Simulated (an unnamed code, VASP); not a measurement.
**Cross-check of CoSi2 between VASP and the unnamed code**

Wanted: the spread between two codes on one cell, functional and k mesh. The structure shown is the end of the unnamed-code relaxation below.

Program: the unnamed code. Level of theory: plane waves, with VASP 6.6.1 beside it; PBEsol. Results are calculated unless marked as measured.

### Step 1. The starting structure

Symmetry: I4/mmm, No. 139, tetragonal system. The conventional cell has a = 3.800 Å, b = 3.800 Å, c = 5.153 Å, α = 90.00°, β = 90.00°, γ = 90.00°. Nearest to Si lie 4 Co at 2.30 Å. Co has 8 Si at 2.30 Å nearest. Farther neighbours are not listed.

### Step 2. The unnamed code: relaxation, PBEsol

The unnamed code runs on its PAW soft_1 files.

This run makes the geometry at which the two programs are then compared.

Contents of input.yaml:

```yaml
crystal:
  lattice:
    - [0.0, 2.676621162, 2.5765867723]
    - [2.676621162, 0.0, 2.5765867723]
    - [2.676621162, 2.676621162, 0.0]
  atoms:
    - { symbol: Si, position: [0.25, 0.25, 0.25] }
    - { symbol: Si, position: [0.75, 0.75, 0.75] }
    - { symbol: Co, position: [0.0, 0.0, 0.0] }
  conventional_axes: [[-1, 1, 1], [1, -1, 1], [1, 1, -1]]
kpoints:
  mp_grid: { grid: [16, 16, 16] }
hamiltonian:
  xc: pbesol
  pseudopotentials: { kind: paw, paw: { folder: soft_1 }, xc_functional: pbe }
scf:
  occupations: { method: methfessel_paxton, width: 0.2 }
output:
  forces: true
  stress: true
  eigenvalues: true
relax:
  adjacent_minimum: "off"
  f_tol: 0.001
  max_steps: 60
  cell: { stress_tol: 0.01, fix: [c, angles] }
```

The run is started by

```bash
dft run input.yaml --threads 4 --pin off --max-ram 10240MiB --backend cpu --events-out ev --progress --plain --runs-dir out
```

Numbers of over 12 decimals in the logs are rounded to 6 here.

Output:

```text
Engine: dft, x86_64-unknown-linux-gnu
Pseudopotentials: kind: paw
Pseudopotential: Si, paw, valence charge 4, recommended cutoff 420 eV (normal), soft_1/Si.paw
Pseudopotential: Co, paw, valence charge 17, recommended cutoff 420 eV (normal), soft_1/Co.paw
Functional definition: PBEsol
  exchange = pbesol_x
  correlation = pbesol_c
Crystal: 3 atoms, lattice volume = 36.919 Å³
Basis set: ecut = 420 eV, 733 PW (Γ), exchange–correlation on 50×50×54 points (8 copies of the dense FFT grid, shifted against one another)
Bands: 17, of which v1, the nominal top of the filled ones, is band 13 counted from 1 (12 counted from 0)
Symmetry: 16 space group operations
Space group: I4/mmm (ITA 139), of the structure as read, at distance tolerance 3.3e-5 Å
k-points: 349 of 4096
Non-local potential: Si, projectors of the file, l = 0: 2, l = 1: 2, l = 2: 1
Non-local potential: Co, projectors of the file, l = 0: 3, l = 1: 2, l = 2: 3, l = 3: 1
PAW form: soft (Blöchl's): semilocal exchange-correlation on the pseudo side does not see the compensation charge
PAW frozen core: Si, regenerated for the run's functional, and the local potential with it (the file was generated under x = pbe(κ = 0.804, μ = 0.219515), c = pbe(β = 0.066725))
PAW frozen core: Co, regenerated for the run's functional, and the local potential with it (the file was generated under x = pbe(κ = 0.804, μ = 0.219515), c = pbe(β = 0.066725))
PAW one-centre angular grid: Si, 110 points (default); XC on 64 Gauss nodes
PAW one-centre angular grid: Co, 590 points (default); XC on 64 Gauss nodes
Initial density: superposition of atomic densities (chi_scale 0.1, normalization cell, long waves kept (reshape's long-wave potential 0.00 eV rms))
Initial wavefunctions: pseudopotential atomic-orbital guess
Functional: x = pbesol(κ = 0.804, μ = 0.123457), c = pbesol(β = 0.046)
SCF iter   1: F=—  HF=-6338.907562 eV  |F-HF|=—  |Δ(HF+E_count)|=         —  Δρ=1.36e-1  dr2=7.68e0  ethr=3.10e-3  ⟨swp⟩=5.1  Hψ=30154  notcnv=0
preconditioner: auto → Kerker (q_TF=auto, 2.557 Å⁻¹)  [metal: Δε(μ)=0.008 eV  Ē_g=9.000 eV  σ=0.200 eV  W_gap=0.03  n_scr=14 (ndim 8)  ℏωp=25.2 eV  f_vac=0.000  D(μ)=0.95/eV (n_scr^D=8)]
SCF iter   2: F=—  HF=-6338.192337 eV  |F-HF|=—  |Δ(HF+E_count)|=   7.15e-1  S|Δr|=    0.00e0  Δρ=5.93e-2  dr2=2.00e0  ethr=3.10e-3  ⟨swp⟩=2.7  Hψ=12411  notcnv=0  defer=74
SCF iter   3: F=—  HF=-6337.732842 eV  |F-HF|=—  |Δ(HF+E_count)|=   4.59e-1  S|Δr|=    0.00e0  Δρ=2.10e-2  dr2=2.25e-1  ethr=3.10e-3  ⟨swp⟩=2.1  Hψ=10261  notcnv=0  defer=74
SCF iter   4: F=—  HF=-6337.705281 eV  |F-HF|=—  |Δ(HF+E_count)|=   2.76e-2  S|Δr|=    0.00e0  Δρ=9.61e-3  dr2=2.46e-2  ethr=9.02e-4  ⟨swp⟩=1.2  Hψ=8773  notcnv=0  defer=72
SCF iter   5: F=—  HF=-6337.704573 eV  |F-HF|=—  |Δ(HF+E_count)|=   7.08e-4  S|Δr|=    0.00e0  Δρ=3.30e-3  dr2=5.18e-3  ethr=9.83e-5  ⟨swp⟩=1.1  Hψ=6105  notcnv=0  defer=72
SCF iter   6: F=—  HF=-6337.703847 eV  |F-HF|=—  |Δ(HF+E_count)|=   7.26e-4  S|Δr|=    0.00e0  Δρ=8.56e-4  dr2=4.45e-4  ethr=2.07e-5  ⟨swp⟩=1.0  Hψ=5932  notcnv=0  defer=72
SCF iter   7: F=—  HF=-6337.703828 eV  |F-HF|=—  |Δ(HF+E_count)|=   1.95e-5  S|Δr|=    0.00e0  Δρ=1.38e-4  dr2=1.16e-5  ethr=1.78e-6  ⟨swp⟩=2.3  Hψ=8833  notcnv=0  defer=72
SCF iter   8: F=—  HF=-6337.703813 eV  |F-HF|=—  |Δ(HF+E_count)|=   1.42e-5  S|Δr|=    0.00e0  Δρ=1.53e-5  dr2=1.24e-7  ethr=4.66e-8  ⟨swp⟩=2.1  Hψ=7456  notcnv=0  defer=72
SCF iter   9: F=-6337.703813 eV  HF=-6337.703813 eV  |F-HF|=3.31e-9  |Δ(HF+E_count)|=   7.53e-9  S|Δr|=    0.00e0  Δρ=4.11e-6  dr2=4.46e-9  ethr=4.00e-10  ⟨swp⟩=6.1  Hψ=27521  notcnv=0
SCF 1 converged in 9 iterations: F = -6337.703813 eV  dr2 = 4.46e-9
  greatest PAW one-centre occupation: 1.000 electrons in one spin orbital (limit 2), on the Co atom at site 2 (counted from 0), in its partial waves of l = 1
relax step   1: F+E_penalty+E_count = -6337.70381334 eV  Δ(F+E_penalty+E_count) = +0.000e0 eV  max|allowed force component| = 1.503e-17 eV/Å  Δτ_max = 0.0000 Å  P = +3.168 GPa  Ω = 36.919 Å³  fix = [c, alpha, beta, gamma]  reactions: c +6.150 GPa  (9 SCF iters, dr2 threshold 1.00e-7 eV, accepted)
[...]
relax step   2: F+E_penalty+E_count = -6337.70492819 eV  Δ(F+E_penalty+E_count) = -1.115e-3 eV  max|allowed force component| = 1.388e-17 eV/Å  Δτ_max = 0.0000 Å  P = +2.326 GPa  Ω = 37.072 Å³  energy of the carried Pulay correction = -5.008e-5 eV  fix = [c, alpha, beta, gamma]  reactions: c +5.450 GPa  (5 SCF iters, dr2 threshold 3.00e-7 eV, accepted)
[...]
relax step   3: F+E_penalty+E_count = -6337.70519719 eV  Δ(F+E_penalty+E_count) = -2.690e-4 eV  max|allowed force component| = 1.850e-17 eV/Å  Δτ_max = 0.0000 Å  P = +1.632 GPa  Ω = 37.201 Å³  energy of the carried Pulay correction = -9.208e-5 eV  fix = [c, alpha, beta, gamma]  reactions: c +4.874 GPa  (5 SCF iters, dr2 threshold 3.00e-7 eV, accepted)
[...]
relax step   4: F+E_penalty+E_count = -6337.70519663 eV  Δ(F+E_penalty+E_count) = +5.542e-7 eV  max|allowed force component| = 2.776e-17 eV/Å  Δτ_max = 0.0000 Å  P = +1.622 GPa  Ω = 37.203 Å³  energy of the carried Pulay correction = -9.271e-5 eV  fix = [c, alpha, beta, gamma]  reactions: c +4.865 GPa  (4 SCF iters, dr2 threshold 3.26e-10 eV, accepted)
[...]
relax step   5: F+E_penalty+E_count = -6337.70528824 eV  Δ(F+E_penalty+E_count) = -9.161e-5 eV  max|allowed force component| = 4.163e-17 eV/Å  Δτ_max = 0.0000 Å  P = +1.621 GPa  Ω = 37.203 Å³  fix = [c, alpha, beta, gamma]  reactions: c +4.864 GPa  stress off target by 5.39e-4 GPa on what of the cell is left free  SCF on the basis re-selected at this cell (its energy is not comparable with the rows above)  (5 SCF iters)
basis re-selected at this cell: Δ(F+E_penalty+E_count) = -9.161e-5 eV, ΔP = -0.001 GPa vs the last step (what re-selecting the basis moved, of the pressure what is left beyond the Pulay correction that the steps carried, after the strain that the cell walked since its last selection, with what the two solves' SCF thresholds leave and, on support functions, any second-order correction that the steps lacked; it is no m [...]
SCF converged after 5 iterations
Stability not checked: this state was not tested for a lower state beside it, because cold or Methfessel-Paxton smearing, or corrected tetrahedra, fill the levels in a way that the test cannot read (fill_not_monotonic; see scf.lower_state_search)
Free energy (F): -6337.705288 eV
Harris-Foulkes:  -6337.705288 eV  (|F-HF|=9.09e-13)
Internal energy: -6337.705937 eV  (E = F + TS)
E sigma→0 (E₀):  -6337.705450 eV
Entropy (-TS):   0.000648 eV (0.216 meV/atom)
Fermi energy:    13.273714 eV
--- Per-component energies (eV) ---
  E_band       = -274.722823
  E_kinetic    = 386.451922
  E_local      = -3873.537037  (includes V_loc(G=0)·N_el)
  E_nonlocal   = 481.363185
  E_hartree    = 1757.242653
  E_xc         = -209.060753
  E_vxc        = -221.503433  (∫ρ·V_xc dr)
  E_paw        = -2536.704221  (= ΣΔE_a)
  E_vpaw       = -561.982820  (= ΣTr[D̂ρ^β])
  E_aug_tail   = 0.000031  (compensation charges beyond the density's cutoff)
  E_ewald      = -2343.713256
  E_core_change = 0.251541  (= ΣΔE_core)
  E_smearing   = 0.000648  (= −TS)
  E_closure    = 0.000000  (closes the sum)
  Σ components = -6337.705288   (vs F -6337.705288, Δ=0.00e0)
--- Forces (eV/Å), atoms counted from 1 ---
  atom   1  Si     0.00000000     0.00000000     0.00000000
  atom   2  Si    -0.00000000     0.00000000     0.00000000
  atom   3  Co     0.00000000     0.00000000     0.00000000
  max |Σ_I F_I| component: 0.00e0 eV/Å
--- Stress (GPa, compression-positive) ---
       -0.000539       0.000000       0.000000
        0.000000      -0.000539      -0.000000
        0.000000      -0.000000       4.863968
  P = ⅓ Tr σ = 1.6210 GPa (16.210 kbar)
--- Band table (eV; the first three rows and the last of 349) ---
  k-point 0: bands = [... 9 lower, 11.3772, 14.3990, 16.4823, 16.5679, 16.5679, 17.0107, 17.0543, 17.0543]
  k-point 1: bands = [... 9 lower, 11.3573, 14.4328, 15.5864, 16.1639, 16.2748, 17.2876, 17.4725, 18.0604]
  k-point 2: bands = [... 9 lower, 11.3060, 14.0434, 15.1714, 15.5984, 15.7052, 17.7429, 17.7444, 18.3266]
  k-point 348: bands = [... 9 lower, 11.2703, 11.2703, 11.3684, 11.8624, 14.8150, 16.0524, 21.9766, 23.0965]
--- Relaxed structure (4 steps of the walk, 4 accepted, 1 SCFs on fresh bases) ---
  F+E_penalty+E_count = -6337.70528824 eV   max|allowed force component| = 4.163e-17 eV/Å   (the final SCF, on the basis selected at the relaxed cell)
  cell:  # Å, volume = 37.2029 Å³
    - [0.0, 2.686896, 2.5765867723]
    - [2.686896, 0, 2.5765867723]
    - [2.686896, 2.686896, 0]
  atoms:
    - { symbol: Si, position: [0.250000, 0.250000, 0.250000] }
    - { symbol: Si, position: [0.750000, 0.750000, 0.750000] }
    - { symbol: Co, position: [0, 0, 0] }
```

Run time: 34 s. Hardware: 4 threads of Intel Xeon at 2.50GHz (Skylake/Cascade Lake), shared host; peak memory 0.55 GiB.

The column dr2 measures how far the density is from self-consistency, as an energy; F and HF (Harris–Foulkes) agree once it is small.

### Step 3. VASP: single point, PBEsol, pair 1

The same cell, functional, mesh and smearing now go to VASP, with its own data sets.

Lines of VASP's logs that name or quote its potential files are left out.

Contents of INCAR:

```
SYSTEM = CoSi2
PREC = Accurate
ENCUT = 600
EDIFF = 1E-06
NELM = 120
ISMEAR = 1
SIGMA = 0.2
LREAL = .FALSE.
ALGO = Normal
GGA = PS
NBANDS = 14
LASPH = .TRUE.
LORBIT = 11
LWAVE = .FALSE.
LCHARG = .FALSE.
ISIF = 2
GGA_COMPAT = .FALSE.
KPAR = 2
```

Contents of POSCAR:

```
CoSi2
1.0
    0.0000000000      2.6868958063      2.5765867723
    2.6868958063      0.0000000000      2.5765867723
    2.6868958063      2.6868958063      0.0000000000
Si Co
2 1
Direct
    0.2500000000      0.2500000000      0.2500000000
    0.7500000000      0.7500000000      0.7500000000
    0.0000000000      0.0000000000      0.0000000000
```

Contents of KPOINTS:

```
Automatic mesh
0
Gamma
16 16 16
0 0 0
```

Potentials, in the order of the species: Si and Co (PBE family, release 64).

The run is started by

```bash
mpirun -np 2 vasp_std
```

Output:

```text
[banner, memory and clock lines left out]
running    2 mpi-ranks, on    1 nodes
 distrk:  each k-point on    1 cores,    2 groups
 distr:  one band on    1 cores,    1 groups

 POSCAR found type information on POSCAR SiCo
 POSCAR found :  2 types and       3 ions
|                                                                             |
|               ----> ADVICE to this user running VASP <----                  |
|                                                                             |
|     You enforced a specific xc type in the INCAR file but a different       |
|     [... a line on the potential file left out ...]
|     I HOPE YOU KNOW WHAT YOU ARE DOING!                                     |
|                                                                             |

 LDA part: xc-table for (Slater+PW92), standard interpolation
 POSCAR, INCAR and KPOINTS ok, starting setup
 FFT: planning ... GRIDC
 FFT: planning ... GRID_SOFT
 FFT: planning ... GRID
 WAVECAR not read
 entering main loop
       N       E                     dE             d eps       ncg     rms          rms(c)
DAV:   1     0.708215629613E+02    0.70822E+02   -0.76875E+03  9780   0.131E+03
DAV:   2    -0.184058020794E+02   -0.89227E+02   -0.81308E+02 10162   0.243E+02
DAV:   3    -0.225195121765E+02   -0.41137E+01   -0.39912E+01 12898   0.587E+01
DAV:   4    -0.226017658430E+02   -0.82254E-01   -0.82126E-01 11552   0.763E+00
DAV:   5    -0.226042542129E+02   -0.24884E-02   -0.24881E-02 13316   0.144E+00    0.155E+01
DAV:   6    -0.261636941070E+02   -0.35594E+01   -0.32604E+01 11168   0.123E+02    0.177E+01
DAV:   7    -0.210008613756E+02    0.51628E+01   -0.14142E+01 12502   0.963E+01    0.360E+00
DAV:   8    -0.210040127115E+02   -0.31513E-02   -0.96551E-01 11850   0.716E+00    0.193E+00
DAV:   9    -0.209652977509E+02    0.38715E-01   -0.98233E-02 12250   0.631E+00    0.463E-01
DAV:  10    -0.209648477616E+02    0.44999E-03   -0.69466E-03 14510   0.120E+00    0.106E-01
DAV:  11    -0.209647047440E+02    0.14302E-03   -0.58740E-04 14404   0.462E-01    0.410E-02
DAV:  12    -0.209647145192E+02   -0.97752E-05   -0.33754E-05 11488   0.481E-02    0.207E-02
DAV:  13    -0.209647130332E+02    0.14860E-05   -0.30626E-06 12444   0.246E-02    0.591E-03
DAV:  14    -0.209647130163E+02    0.16842E-07   -0.73041E-07  6868   0.129E-02
   1 F= -.20964713E+02 E0= -.20964926E+02  d E =0.637923E-03
```

Hardware: 2 MPI ranks of AMD EPYC 9R14 (Zen 4), shared host.

OUTCAR, selected parts (step 3):

```text
ion  position               nearest neighbor table
   1  0.250  0.250  0.250-   3 2.30   3 2.30   3 2.30   3 2.30   2 2.58   2 2.58   2 2.69   2 2.69
                             2 2.69   2 2.69
   2  0.750  0.750  0.750-   3 2.30   3 2.30   3 2.30   3 2.30   1 2.58   1 2.58   1 2.69   1 2.69
                             1 2.69   1 2.69
   3  0.000  0.000  0.000-   2 2.30   2 2.30   2 2.30   1 2.30   1 2.30   1 2.30   2 2.30   1 2.30

  LATTYP: Found a body centered tetragonal cell.
 ALAT       =     3.7998444900
 C/A-ratio  =     1.3561538000

 Subroutine GETGRP returns: Found 16 space group operations
 (whereof 16 operations were pure point group operations)

The static configuration has the point symmetry D_4h.

 Found    349 irreducible k-points:

   k-points           NKPTS =    349   k-points in BZ     NKDIM =    349   number of bands    NBANDS=     14

   dimension x,y,z NGX =    30 NGY =   30 NGZ =   30
   dimension x,y,z NGXF=    60 NGYF=   60 NGZF=   60

   ENCUT  =  600.0 eV  44.10 Ry    6.64 a.u.   7.44  7.44  7.59*2*pi/ulx,y,z

   NELECT =      17.0000    total number of electrons

 k-points in reciprocal lattice and weights: Automatic mesh
   0.00000000  0.00000000  0.00000000       0.000
   0.06250000  0.00000000  0.00000000       0.002
   0.12500000  0.00000000  0.00000000       0.002
   0.18750000  0.00000000  0.00000000       0.002
   0.25000000  0.00000000  0.00000000       0.002
   0.31250000  0.00000000  0.00000000       0.002
   0.37500000  0.00000000  0.00000000       0.002
   0.43750000  0.00000000  0.00000000       0.002
   0.50000000  0.00000000  0.00000000       0.001
[...]
-0.31250000  0.18750000  0.50000000       0.001
  -0.25000000  0.25000000  0.50000000       0.000

 average (electrostatic) potential at core
       1 -78.7240       2 -78.7240       3 -77.6915

 E-fermi :  10.4137

 k-point     1 :       0.0000    0.0000    0.0000
  band No.  band energies     occupation
    ...
      2       6.0730      2.00000
      3       6.2815      2.00000
      4       6.2815      2.00000
      5       8.3198      2.00000
      6       8.5177      2.00000
      7      11.5556     -0.00000
      8      13.6070     -0.00000
      9      13.7174     -0.00000
     10      13.7174     -0.00000
     11      14.1604     -0.00000
    ...

 k-point     2 :       0.0625    0.0000    0.0000
  band No.  band energies     occupation
    ...
      2       6.0032      2.00000
      3       6.2330      2.00000
      4       6.3007      2.00000
      5       8.3009      2.00000
      6       8.4980      2.00000
      7      11.5851     -0.00000
      8      12.7278     -0.00000
      9      13.3056     -0.00000
     10      13.4103     -0.00000
     11      14.4280      0.00000
    ...

 k-point     3 :       0.1250    0.0000    0.0000
  band No.  band energies     occupation
    ...
      2       5.6447      2.00000
      3       6.2604      2.00000
      4       6.3549      2.00000
      5       8.2541      2.00000
      6       8.4471      2.00000
      7      11.1814     -0.00000
      8      12.3262     -0.00000
      9      12.7391     -0.00000
     10      12.8424     -0.00000
     11      14.8813      0.00000
    ...

  Total       -0.0099135     -0.0099135      1.1242222      0.0000000     -0.0000000     -0.0000000
  in kB       -0.4269336     -0.4269336     48.4157095      0.0000000     -0.0000000     -0.0000000
  external PRESSURE =      15.8539474 kB  Pullay stress =       0.0000000 kB

  energy-cutoff  :      600.00
  volume of cell :       37.20
      direct lattice vectors                 reciprocal lattice vectors
     0.000000000  2.686895806  2.576586772    -0.186088347  0.186088347  0.194055176
     2.686895806  0.000000000  2.576586772     0.186088347 -0.186088347  0.194055176
     2.686895806  2.686895806  0.000000000     0.186088347  0.186088347 -0.194055176

 POSITION                                       TOTAL-FORCE (eV/Angst)
 -----------------------------------------------------------------------------------
      1.34345      1.34345      1.28829         0.000000      0.000000      0.000000
      4.03034      4.03034      3.86488        -0.000000     -0.000000     -0.000000
      0.00000      0.00000      0.00000        -0.000000     -0.000000      0.000000
 -----------------------------------------------------------------------------------
    total drift:                                0.000000     -0.000000     -0.000000

  FREE ENERGIE OF THE ION-ELECTRON SYSTEM (eV)
  ---------------------------------------------------
  free  energy   TOTEN  =       -20.9647130163 eV

  energy  without entropy=      -20.9653509397  energy(sigma->0) =      -20.96492566

 total charge
# of ion       s       p       d       tot
------------------------------------------
    1        0.717   0.894   0.000   1.611
    2        0.717   0.894   0.000   1.611
    3        0.559   0.759   7.634   8.951
--------------------------------------------------
tot          1.992   2.546   7.634  12.172

[... 3 further parts left out ...]
```

The run ends at a pressure of 1.59 GPa.

### Step 4. Side by side

Known differences besides the potentials themselves: the data sets hold 25 valence electrons in the unnamed code (on its PAW soft_1 files) and 17 in VASP; the cutoff is 420 eV in the unnamed code and 600 eV in VASP; the unnamed code makes its cores anew for this functional, VASP keeps those of its PBE data sets; the unnamed code's pressure holds a Pulay correction, VASP's none. Total energies have different zeros and are not compared.

Compared:

| quantity | unnamed code | VASP | difference |
| --- | --- | --- | --- |
| pressure (GPa) | 1.62 | 1.59 | +0.04 |

### Step 5. The unnamed code: relaxation, PBEsol

This run makes the geometry at which the two programs are then compared. The cell compared in this pair holds 37.10 Å³, against 37.20 Å³ for the pair before.

The structure compared here is the end of the unnamed-code relaxation.

input.yaml, as its differences from that of step 2:

```diff
@@ -2,5 +2,5 @@
   lattice:
-    - [0.0, 2.676621162, 2.5765867723]
-    - [2.676621162, 0.0, 2.5765867723]
-    - [2.676621162, 2.676621162, 0.0]
+    - [0.0, 2.6868958063, 2.5500240221]
+    - [2.6868958063, 0.0, 2.5500240221]
+    - [2.6868958063, 2.6868958063, 0.0]
   atoms:
```

The run is started by

```bash
dft run input.yaml --threads 4 --pin off --max-ram 10240MiB --backend cpu --events-out ev --progress --plain --runs-dir out
```

Output:

```text
[...]
Crystal: 3 atoms, lattice volume = 36.819 Å³
Basis set: ecut = 420 eV, 733 PW (Γ), exchange–correlation on 50×50×54 points (8 copies of the dense FFT grid, shifted against one another)
Bands: 17, of which v1, the nominal top of the filled ones, is band 13 counted from 1 (12 counted from 0)
Symmetry: 16 space group operations
[...]
k-points: 349 of 4096
[...]
k-point 348: bands = [... 9 lower, 11.3202, 11.3202, 11.4389, 11.8910, 14.7968, 16.0472, 22.0554, 23.1414]
--- Relaxed structure (4 steps of the walk, 4 accepted, 1 SCFs on fresh bases) ---
[...]
cell:  # Å, volume = 37.1020 Å³
    - [0.0, 2.697191, 2.5500240221]
    - [2.697191, 0, 2.5500240221]
    - [2.697191, 2.697191, 0]
  atoms:
    - { symbol: Si, position: [0.25, 0.25, 0.25] }
    - { symbol: Si, position: [0.75, 0.75, 0.75] }
    - { symbol: Co, position: [0, 0, 0] }
[key lines of the parts left out:]
SCF converged after 6 iterations
Free energy (F): -6337.691253 eV
Fermi energy:    13.316480 eV
P = ⅓ Tr σ = 2.2823 GPa (22.823 kbar)
```

Run time: 35 s. Hardware: 4 threads of Intel Xeon at 2.50GHz (Skylake/Cascade Lake), shared host; peak memory 0.54 GiB.

(Part 1 of 2 ends here.)

[Lines on the potential files, build, host, timing and source positions are cut from VASP's logs without a mark.]

[Logs are printed without paths, hosts, clocks, repeated set-up lines and the standing remarks that a program may print on its own settings, such as how far it seeks lower states.]

[Hosts, paths, dates, database ids (printed as entryN), source tags and the programs' standing remarks are cut or masked in the printed files.]

[VASP runs that did not converge can be left out without a line of their own.]
